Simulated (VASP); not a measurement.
# Cr₃GaN: DFT+U ground state, by Hubbard U and LDAUTYPE

Cr₃GaN, Pm-3m (no. 221), 5 atoms in the cell.

| Hubbard U (eV) | LDAUTYPE | Hund's J (eV) | Form of DFT+U | Gap (eV) | Largest site moment (muB) | Time (s) |
|---|---|---|---|---|---|---|
| Cr shell d, U 5.9 | 1 | 0.9 | Liechtenstein, U + J and J | 0.00 | 3.37 | 74 |
| Cr shell d, U 5 | 1 | – | Liechtenstein, J = 0 | 0.00 | 3.44 | 98 |
| Cr shell d, U 5.9 | 2 | 0.9 | Dudarev, U + J and J | 0.00 | 3.44 | 83 |
| Cr shell d, U 5 | 2 | – | Dudarev, U alone | 0.00 | 3.44 | 113 |
| Cr shell d, U 5, N shell p, U 2 | 2 | – | Dudarev, U on the anion p shell too | 0.00 | 3.44 | 108 |
| Cr shell d, U 5 | 2 | – | Dudarev, U alone, symmetry off and atoms nudged | 0.00 | 3.43 | 285 |
| Cr shell d, U 5.9 | 4 | 0.9 | type 4, U + J and J | 0.00 | 3.50 | 92 |
| – | – | – | none | 0.00 | 0.63 | 129 |

Limits: The cell is the same for all forms and was relaxed for none; total energies under different U or different forms can't be compared; one set of starting moments was run, so another spin state or magnetic order may lie lower.

## Input of the first row

INCAR:
```
PREC     = Accurate       # precision mode
ENCUT    = 520            # plane-wave cutoff, eV
EDIFF    = 1E-6           # SCF threshold, eV
NELM     = 200            # most SCF steps
ALGO     = Normal         # electronic algorithm
ISMEAR   = 0              # smearing method
SIGMA    = 0.05           # smearing width, eV
LREAL    = False          # projectors in reciprocal space
LASPH    = True           # aspherical terms in the spheres
LMAXMIX  = 4              # l up to which the mixer works
LORBIT   = 11             # projections on sites
LWAVE    = False          # write WAVECAR
LCHARG   = False          # write CHGCAR
GGA      = CA             # functional
VOSKOWN  = 1            
ISPIN    = 2              # spin polarisation
MAGMOM   = 0 4 -4 4 0     # initial moments
ISIF     = 2              # what is computed and relaxed
AMIX     = 0.2          
BMIX     = 1E-4         
AMIX_MAG = 0.8          
BMIX_MAG = 1E-4         
LDAU     = True           # DFT+U
LDAUTYPE = 1            
LDAUL    = -1 2 -1        # shell
LDAUU    = 0 5.9 0        # U, eV
LDAUJ    = 0 0.9 0      
LDAUPRINT= 1             
```

KPOINTS:
```
k-points
0
Gamma
  6 6 6
```

POSCAR:
```
Cr3GaN
1.0
    3.8292020000      0.0000000000      0.0000000000
    0.0000000000      3.8292020000      0.0000000000
    0.0000000000      0.0000000000      3.8292020000
Ga Cr N
1 3 1
Direct
    0.0000000000      0.0000000000      0.0000000000
    0.5000000000      0.5000000000      0.0000000000
    0.0000000000      0.5000000000      0.5000000000
    0.5000000000      0.0000000000      0.5000000000
    0.5000000000      0.5000000000      0.5000000000
```

Commands:
```
cat potpaw_LDA.64/Ga_d/POTCAR potpaw_LDA.64/Cr_pv/POTCAR potpaw_LDA.64/N/POTCAR > POTCAR
mpirun -np 4 vasp_std > vasp.out
```

VASP 6.6.1 took 74 s on 4 cores (Intel Xeon Platinum 8259CL @ 2.50GHz (Skylake/Cascade Lake)), a shared host.
